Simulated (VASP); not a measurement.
# HCl (P1) in VASP: a series of runs

HCl is run at these levels: PBE+D3(BJ); tasks: single point.

Everything below comes from runs of VASP 6.6.1. Logs are shortened: lines on timing, memory, paths and dates and some standing lists are left out, and cuts for length are marked.

**1. The cell of the first run**

The typed cell holds 16 atoms: a = 8.401 Å, b = 8.401 Å, c = 8.401 Å, α = 93.19°, β = 117.44°, γ = 118.92°.

**2. Single point, PBE+D3(BJ)**

INCAR reads:

```
SYSTEM = HCl
PREC     = Accurate       ! precision mode
ENCUT    = 520            ! plane-wave cutoff, eV
EDIFF    = 1E-7           ! SCF threshold, eV
ISMEAR   = -1             ! smearing method
SIGMA    = 0.0388         ! smearing width, eV
LREAL    = Auto         
LASPH    = .True.         ! aspherical terms in the spheres
NELM     = 100            ! most SCF steps
ALGO     = Fast           ! electronic algorithm
ISIF     = 2              ! what is computed and relaxed
LWAVE    = .False.        ! write WAVECAR
LCHARG   = .True.         ! write CHGCAR
GGA      = PE             ! functional
IVDW     = 12             ! dispersion correction
LELF     = .True.         ! ELF
LVHAR    = .True.       
NBANDS   = 46             ! bands
```

KPOINTS reads:

```
Automatic mesh
0
Gamma
  2 2 2
  0.5 0.5 0.5
```

POSCAR reads:

```
HCl
1.0
    4.2688030000      5.7727910000     -4.3622680000
    4.2688030000     -5.7727910000      4.3622680000
   -4.2688030000     -5.7727910000     -4.3622680000
H Cl
8 8
Direct
    0.6524894349      0.0472007675      0.1922856677
    0.1520366406      0.0409908493      0.2057900840
    0.6880242747      0.5711664139      0.1910095146
    0.1362705345      0.4359700391      0.1023193803
    0.6118492219     -0.0193052651      0.6677104613
    0.1542685870      0.0303548158      0.6618625727
    0.6222891519      0.4377739416      0.6157244815
    0.1933599967      0.5950227422      0.6677894484
    0.5177831170     -0.0037128270      0.0022375818
    0.0161802225     -0.0009868450      0.0239246307
    0.5107530387      0.5045608653      0.0191198890
    0.0015639328      0.4774186519      0.0010005836
    0.5089356843      0.0076357672      0.5158471266
    0.0095319414      0.0035445089      0.4942216332
    0.5020703471      0.4966609342      0.5151725413
    0.0002039295      0.4951891007      0.5071708050
```

Potentials or basis: VASP PAW PBE potentials, release 64 (H, Cl).

On the command line:

```console
cat potpaw_PBE.64/H/POTCAR potpaw_PBE.64/Cl/POTCAR > POTCAR
mpirun -np 1 vasp_std > vasp.out
```

OUTCAR:

```text
SYSTEM = HCl
   PREC = Accurate
   ENCUT = 520
   EDIFF = 1E-7
   ISMEAR = -1
   LREAL = Auto
   LASPH = .True.
   NELM = 100
   ISIF = 2
   GGA = PE
   IVDW = 12
 IVDW          = 12

 ion  position               nearest neighbor table
   1  0.652  0.047  0.192-   9 1.34
   2  0.152  0.041  0.206-  10 1.31
   3  0.688  0.571  0.191-  11 1.32
   4  0.136  0.436  0.102-  12 1.29
   5  0.612  0.981  0.668-  13 1.28
   6  0.154  0.030  0.662-  14 1.28
[... 8 lines left out ...]
  15  0.502  0.497  0.515-   7 1.31
  16  0.000  0.495  0.507-   8 1.30

  LATTYP: Found a body centered orthorhombic cell.
 ALAT       =     8.5376060000
 B/A-ratio  =     1.0218948965
 C/A-ratio  =     1.3523207794

  Lattice vectors:

 A1 = (  -4.2688030000,   5.7727910000,  -4.3622680000)
 A2 = (   4.2688030000,   5.7727910000,   4.3622680000)
 A3 = (   4.2688030000,  -5.7727910000,  -4.3622680000)

Analysis of symmetry for initial positions (statically):
=====================================================================
 Subroutine PRICEL returns:
 Original cell was already a primitive cell.

 Routine SETGRP: Setting up the symmetry group for a
 body centered orthorhombic supercell.

 Subroutine GETGRP returns: Found  1 space group operations
 (whereof  1 operations were pure point group operations)
 out of a pool of  8 trial point group operations.

The static configuration has the point symmetry C_1 .

Analysis of symmetry for dynamics (positions and initial velocities):
=====================================================================
 Subroutine PRICEL returns:
 Original cell was already a primitive cell.

 Routine SETGRP: Setting up the symmetry group for a
 body centered orthorhombic supercell.

 Subroutine GETGRP returns: Found  1 space group operations
 (whereof  1 operations were pure point group operations)
 out of a pool of  8 trial point group operations.

The dynamic configuration has the point symmetry C_1 .

 Subroutine INISYM returns: Found  1 space group operations
 (whereof  1 operations are pure point group operations),
 and found     1 'primitive' translations

----------------------------------------------------------------------------------------

                                     Primitive cell

  volume of cell :     429.9959

  direct lattice vectors                    reciprocal lattice vectors
     4.268803000  5.772791000 -4.362268000     0.117128853  0.000000000 -0.114619276
     4.268803000 -5.772791000  4.362268000     0.117128853 -0.086613217  0.000000000
    -4.268803000 -5.772791000 -4.362268000     0.000000000 -0.086613217 -0.114619276

  length of vectors
     8.401022383  8.401022383  8.401022383     0.163880282  0.145674355  0.143664289

  position of ions in fractional coordinates (direct lattice)
     0.652489435  0.047200768  0.192285668
     0.152036641  0.040990849  0.205790084
     0.688024275  0.571166414  0.191009515
     0.136270534  0.435970039  0.102319380
     0.611849222  0.980694735  0.667710461
     0.154268587  0.030354816  0.661862573
[... 8 lines left out ...]
     0.502070347  0.496660934  0.515172541
     0.000203930  0.495189101  0.507170805

  ion indices of the primitive-cell ions
   primitive index   ion index
                 1           1
                 2           2
                 3           3
                 4           4
                 5           5
                 6           6
[... 8 lines left out ...]
                15          15
                16          16

----------------------------------------------------------------------------------------

 KPOINTS: Automatic mesh

Automatic generation of k-mesh.
 Grid dimensions read from file:
 generate k-points for:    2    2    2

 Generating k-lattice:

  Cartesian coordinates                     Fractional coordinates (reciprocal lattice)
     0.058564427  0.000000000 -0.057309638     0.500000000  0.000000000  0.000000000
     0.058564427 -0.043306609  0.000000000     0.000000000  0.500000000 -0.000000000
     0.000000000 -0.043306609 -0.057309638     0.000000000 -0.000000000  0.500000000

  Length of vectors
     0.081940141  0.072837177  0.071832144

  Shift w.r.t. Gamma in fractional coordinates (k-lattice)
     0.500000000  0.500000000  0.500000000

 Subroutine IBZKPT returns following result:
 ===========================================

 Found      4 irreducible k-points:

 Following reciprocal coordinates:
            Coordinates               Weight
  0.250000  0.250000  0.250000      2.000000
 -0.250000  0.250000  0.250000      2.000000
  0.250000 -0.250000  0.250000      2.000000
 -0.250000 -0.250000  0.250000      2.000000
   k-points           NKPTS =      4   k-points in BZ     NKDIM =      4   number of bands    NBANDS=     46
   number of dos      NEDOS =    301   number of ions     NIONS =     16
   total plane-waves  NPLWV = 262144
   dimension x,y,z NGX =    64 NGY =   64 NGZ =   64
   dimension x,y,z NGXF=   128 NGYF=  128 NGZF=  128
   ions per type =               8   8
   NGX,Y,Z   is equivalent  to a cutoff of  12.66, 12.66, 12.66 a.u.
   NGXF,Y,Z  is equivalent  to a cutoff of  25.33, 25.33, 25.33 a.u.
 SYSTEM =  HCl
   PREC   = accura    normal or accurate (medium, high low for compatibility)
   ISTART =      0    job   : 0-new  1-cont  2-samecut
   ICHARG =      2    charge: 1-file 2-atom 10-const
   ISPIN  =      1    spin polarized calculation?
   LNONCOLLINEAR =      F non collinear calculations
   LSORBIT =      F    spin-orbit coupling
   LASPH  =      T    aspherical Exc in radial PAW
   ENCUT  =  520.0 eV  38.22 Ry    6.18 a.u.  15.62 15.62 15.62*2*pi/ulx,y,z
   NELM   =    100;   NELMIN=  2; NELMDL= -5     # of ELM steps
   EDIFF  = 0.1E-06   stopping-criterion for ELM
   LREAL  =      T    real-space projection
   EDIFFG = 0.1E-05   stopping-criterion for IOM
   NSW    =      0    number of steps for IOM
   IBRION =     -1    ionic relax: 0-MD 1-quasi-New 2-CG
   NFREE  =      0    steps in history (QN), initial steepest desc. (CG)
   ISIF   =      2    stress and relaxation
   ISYM   =      2    0-nonsym 1-usesym 2-fastsym
   POTIM  = 0.5000    time-step for ionic-motion
   TEBEG  =    0.0;   TEEND  =   0.0 temperature during run
   PSTRESS=    0.0 pullay stress
   NELECT =      64.0000    total number of electrons
   NUPDOWN=      -1.0000    fix difference up-down
   EMIN   =  10.00;   EMAX   =-10.00  energy-range for DOS
   EFERMI =   0.00;   METHOD = LEGACY
   ISMEAR =    -1;   SIGMA  =   0.04  broadening in eV -4-tet -1-fermi 0-gaus
   EFERMI_NEDOS =   21; number of points for ismear=-14 and -15
   IALGO  =     68    algorithm
   IMIX   =      4    mixing-type and parameters
     AMIX     =   0.40;   BMIX     =  1.00
     AMIX_MAG =   1.60;   BMIX_MAG =  1.00
  volume/ion in A,a.u.               =      26.87       181.36
  Fermi-wavevector in a.u.,A,eV,Ry     =   0.867588  1.639503 10.241220  0.752708
  Thomas-Fermi vector in A             =   1.986143
   LORBIT       =      0    0 simple, 1 ext, 2 COOP (PROOUT), +10 PAW based schemes
   GGA     = PE    functional components
   LHFCALC =     F    Hartree Fock is set to
   AEXX    =    0.0000 exact exchange contribution
   IVDW    =    12    specifies the selected vdW correction
   LEPSILON=     F    determine dielectric tensor
   LRPA    =     F    only Hartree local field effects (RPA)
 non-spin polarized calculation
 RMM-DIIS sequential band-by-band and
  energy-cutoff  :      520.00
  volume of cell :      430.00
 maximum number of plane-waves:     11580
 NGX is ok and might be reduce to    64
   NGX = 31   NGY = 31   NGZ = 31

 number of electron      63.9999998 magnetization

 Free energy of the ion-electron system (eV)
  ---------------------------------------------------
  ext. energy  EPLUGINS =         0.00000000
  ---------------------------------------------------
  free energy    TOTEN  =       -49.23928645 eV

  energy without entropy =      -49.23928645  energy(sigma->0) =      -49.23928645

 E-fermi :  -2.9250     XC(G=0):  -6.0163

 val. band max:       -3.9070237981   @ k =   0.2500  -0.2500   0.2500
 cond. band min:       1.4425250831   @ k =  -0.2500   0.2500   0.2500
 fundamental gap:      5.3495488812
 Fermi energy:        -2.9250076082

 k-point     1 :       0.2500    0.2500    0.2500
  band No.  band energies     occupation
      1     -17.7049      2.00000
      2     -17.6490      2.00000
      3     -17.5024      2.00000
      4     -17.4505      2.00000
      5     -17.3994      2.00000
      6     -17.3689      2.00000
[... 36 lines left out ...]
     43       5.1060      0.00000
     44       5.2254      0.00000

 k-point     2 :      -0.2500    0.2500    0.2500
  band No.  band energies     occupation
      1     -17.7137      2.00000
      2     -17.6488      2.00000
      3     -17.5016      2.00000
      4     -17.4528      2.00000
      5     -17.3946      2.00000
      6     -17.3687      2.00000
[... 36 lines left out ...]
     43       4.9586      0.00000
     44       5.2671      0.00000

 k-point     3 :       0.2500   -0.2500    0.2500
  band No.  band energies     occupation
      1     -17.7081      2.00000
      2     -17.6489      2.00000
      3     -17.4985      2.00000
      4     -17.4514      2.00000
      5     -17.4026      2.00000
      6     -17.3677      2.00000
[... 36 lines left out ...]
     43       4.9537      0.00000
     44       5.1116      0.00000

 k-point     4 :      -0.2500   -0.2500    0.2500
  band No.  band energies     occupation
      1     -17.7103      2.00000
      2     -17.6492      2.00000
      3     -17.5057      2.00000
      4     -17.4521      2.00000
      5     -17.3902      2.00000
      6     -17.3702      2.00000
[... 36 lines left out ...]
     43       5.1819      0.00000
     44       5.5546      0.00000
 [bands above 44 left out]

------------------------ aborting loop because EDIFF is reached ----------------------------------------

 Edisp (eV)   -0.89195

 E8    (eV) :    -0.2575

  FORCE on cell =-STRESS in cart. coord.  units (eV):
  Direction    XX          YY          ZZ          XY          YZ          ZX
  --------------------------------------------------------------------------------------
  -------------------------------------------------------------------------------------
  Total      -1.19591    -2.18829    -4.68095     0.19716    -1.34023     0.38851
  in kB      -4.45599    -8.15363   -17.44134     0.73461    -4.99372     1.44760
  external pressure =      -10.02 kB  Pullay stress =        0.00 kB

 VOLUME and BASIS-vectors are now :
 -----------------------------------------------------------------------------
  energy-cutoff  :      520.00
  volume of cell :      430.00
      direct lattice vectors                 reciprocal lattice vectors
     4.268803000  5.772791000 -4.362268000     0.117128853  0.000000000 -0.114619276
     4.268803000 -5.772791000  4.362268000     0.117128853 -0.086613217  0.000000000
    -4.268803000 -5.772791000 -4.362268000     0.000000000 -0.086613217 -0.114619276

 POSITION                                       TOTAL-FORCE (eV/Angst)
 -----------------------------------------------------------------------------------
      2.16601      2.38418     -3.47923         0.000277      0.641182      1.236377
     -0.05448     -0.54694     -1.38212        -0.013315      0.136945      0.494244
      4.55986     -0.42806     -1.34300        -0.159974      0.194280      0.759073
      2.00600     -2.32077      0.86103        -0.011633      0.100928     -0.043045
      3.94793     -5.98382     -1.30373        -0.035117     -0.084146     -0.323310
     -2.03724     -3.10547     -3.42777         0.002976     -0.109607     -0.280622
[... 8 lines left out ...]
      2.06422     -2.94276     -2.27092        -0.073541      0.210853     -0.614568
     -0.05028     -5.78524     -0.05316         0.189588     -0.111836     -0.326759
 -----------------------------------------------------------------------------------
    total drift:                                0.000276      0.000081     -0.001485

  FREE ENERGIE OF THE ION-ELECTRON SYSTEM (eV)
  ---------------------------------------------------
  free  energy   TOTEN  =       -50.1312339372 eV

  energy  without entropy=      -50.1312339372  energy(sigma->0) =      -50.13123394
```

It took 77 s on 1 thread of Intel Xeon 6975P-C (Granite Rapids), shared host; peak memory 0.54 GiB.

Results:

```yaml
Free_energy: -50.1312 eV
Pressure: -1.0 GPa
Largest_force: 1.393 eV/Å
Band_gap_on_the_k_mesh: 5.35 eV (least direct gap 5.36 eV)
Dispersion_energy_per_atom: -0.056 eV
```

Forces on the atoms (eV/Å):
```
H    0.000  0.641  1.236
H   -0.013  0.137  0.494
H   -0.160  0.194  0.759
H   -0.012  0.101 -0.043
H   -0.035 -0.084 -0.323
H    0.003 -0.110 -0.281
H    0.084 -0.197  0.600
H   -0.213  0.094  0.332
Cl  -0.017 -0.633 -1.198
Cl   0.020 -0.146 -0.478
Cl   0.153 -0.196 -0.772
Cl   0.027 -0.096  0.037
Cl   0.066  0.082  0.314
Cl  -0.020  0.114  0.264
Cl  -0.074  0.211 -0.615
Cl   0.190 -0.112 -0.327
```

Levels at points of the mesh, in eV from the valence-band top:
| k point | band 29 | band 30 | band 31 | band 32 | band 33 | band 34 | band 35 | band 36 |
| --- | --- | --- | --- | --- | --- | --- | --- | --- |
| (0.25, 0.25, 0.25) | -0.21 | -0.17 | -0.10 | -0.07 | 6.15 | 6.57 | 6.63 | 6.81 |

Caveat: the atoms stand as in a frame of molecular dynamics; a shifted mesh leaves out Γ, where band edges can lie; forces of over 1 eV/Å act on the atoms, so gaps and moduli don't describe the material at rest. A k mesh can miss the band edges.

[end of part 1 of 2]
